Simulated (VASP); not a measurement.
# YCrO4: electronic free energy of the static lattice less the lowest against volume, fitted and tested on a withheld row

System: YCrO4, 2 Y, 2 Cr and 8 O in the cell, space group I4_1/amd. From the study “YCrO4 with PBEsol + U: from relaxation to properties”.

Method: PBEsol, DFT+U (Cr d 3 eV), spin-polarised from a ferromagnetic start; plane waves and PAW (Y_sv, Cr_pv, O) (VASP 6.6.1). Settings shared by all rows: PAW datasets (Y_sv, Cr_pv, O), PAW release PBE 64, 4×4×4 k-mesh, ENCUT 520 eV, ISMEAR 0, SIGMA 0.05 eV, starting moments 0.032 0.032 1.003 1.003 -0.013 -0.013 -0.013 -0.013 -0.013 -0.013 -0.013 -0.013 μB. The run is spin-polarised, with a total moment of 2.00 μB a cell. Semilocal functionals usually underestimate gaps. Spin-orbit coupling is left out; it would split some degenerate bands. Only the typed magnetic starts were tried, so the magnetic ground state may differ and with it the other results. No search among competing phases was made, and a listed structure need not be the one stable at ambient conditions. All values are for a static lattice at zero temperature.

Each row is one run; the cell is scaled evenly and the fractional positions agree within 0.0002.

Computed values, one withheld:

```csv
volume (Å³/atom),electronic free energy of the static lattice less the lowest (meV/atom)
12.295,29.32
12.556,12.84
12.818,3.30
13.08,0.00
13.341,?
13.603,9.64
13.864,21.52
```

Q: Choose a law, fit it, and give the withheld electronic free energy of the static lattice less the lowest (volume = 13.341 Å³/atom).

**Law.** Energy against volume follows the Birch–Murnaghan form, which is a polynomial in the Eulerian strain: third order, a cubic in t = (V/13.08)^(−2/3) − 1. In symbols, E = c0 + c1 t + c2 t² + c3 t³, with electronic free energy of the static lattice less the lowest in meV/atom.

**Fit.** Least squares on 6 rows gives c0 = -0.010968, c1 = 29.2775, c2 = 15722.8 and c3 = 2570.62.

```csv
volume (Å³/atom),t,computed,fit,computed − fit
12.295,0.042124,29.32,29.314,0.006
12.556,0.027632,12.84,12.857,-0.017
12.818,0.013581,3.30,3.293,0.007
13.08,0,0.00,-0.011,0.011
13.603,-0.025799,9.64,9.654,-0.014
13.864,-0.038064,21.52,21.513,0.007
```

The slope vanishes at t = -9.31e-4, so the minimum lies at V = 13.08 × (1 + t)^(−3/2) = 13.1 Å³/atom. There B = V d²E/dV² = (4/9)(1 + t)² (d²E/dt²) / V = 171 GPa.

Shape and fractional positions are held, so this modulus can lie above that of a cell free to relax.

**Prediction.** At volume = 13.341 Å³/atom, t = -0.013085, so the law predicts 2.292 meV/atom. The computed value is 2.30 meV/atom, 0.008 above the prediction. The row lies between fitted rows, so this is an interpolation. The miss is smaller than the rms residual of the fit, 0.011.

Wall times in the study that this comes from, which may hold more runs than are used here (VASP, SCF, PBEsol+U, spin-polarised, YCrO4, 12 atoms, k-mesh 4×4×4, cutoff 520 eV): 7 runs, 84 to 94 s each, on 8 MPI ranks of Intel Xeon 6975P-C (Granite Rapids), shared host.

[Lines on the potential files, build, host, timing and source positions are cut from VASP's logs without a mark.]

[Logs are printed without paths, hosts, clocks, repeated set-up lines and the standing remarks that a program may print on its own settings, such as how far it seeks lower states.]

[Hosts, paths, dates, database ids (printed as entryN), source tags and the programs' standing remarks are cut or masked in the printed files.]

[A measured line is paired with the nearest computed mode of its activity, which favours agreement.]

[In band tables of VASP the shares of atoms and orbitals are scaled to a sum of 1 inside the atoms' spheres.]
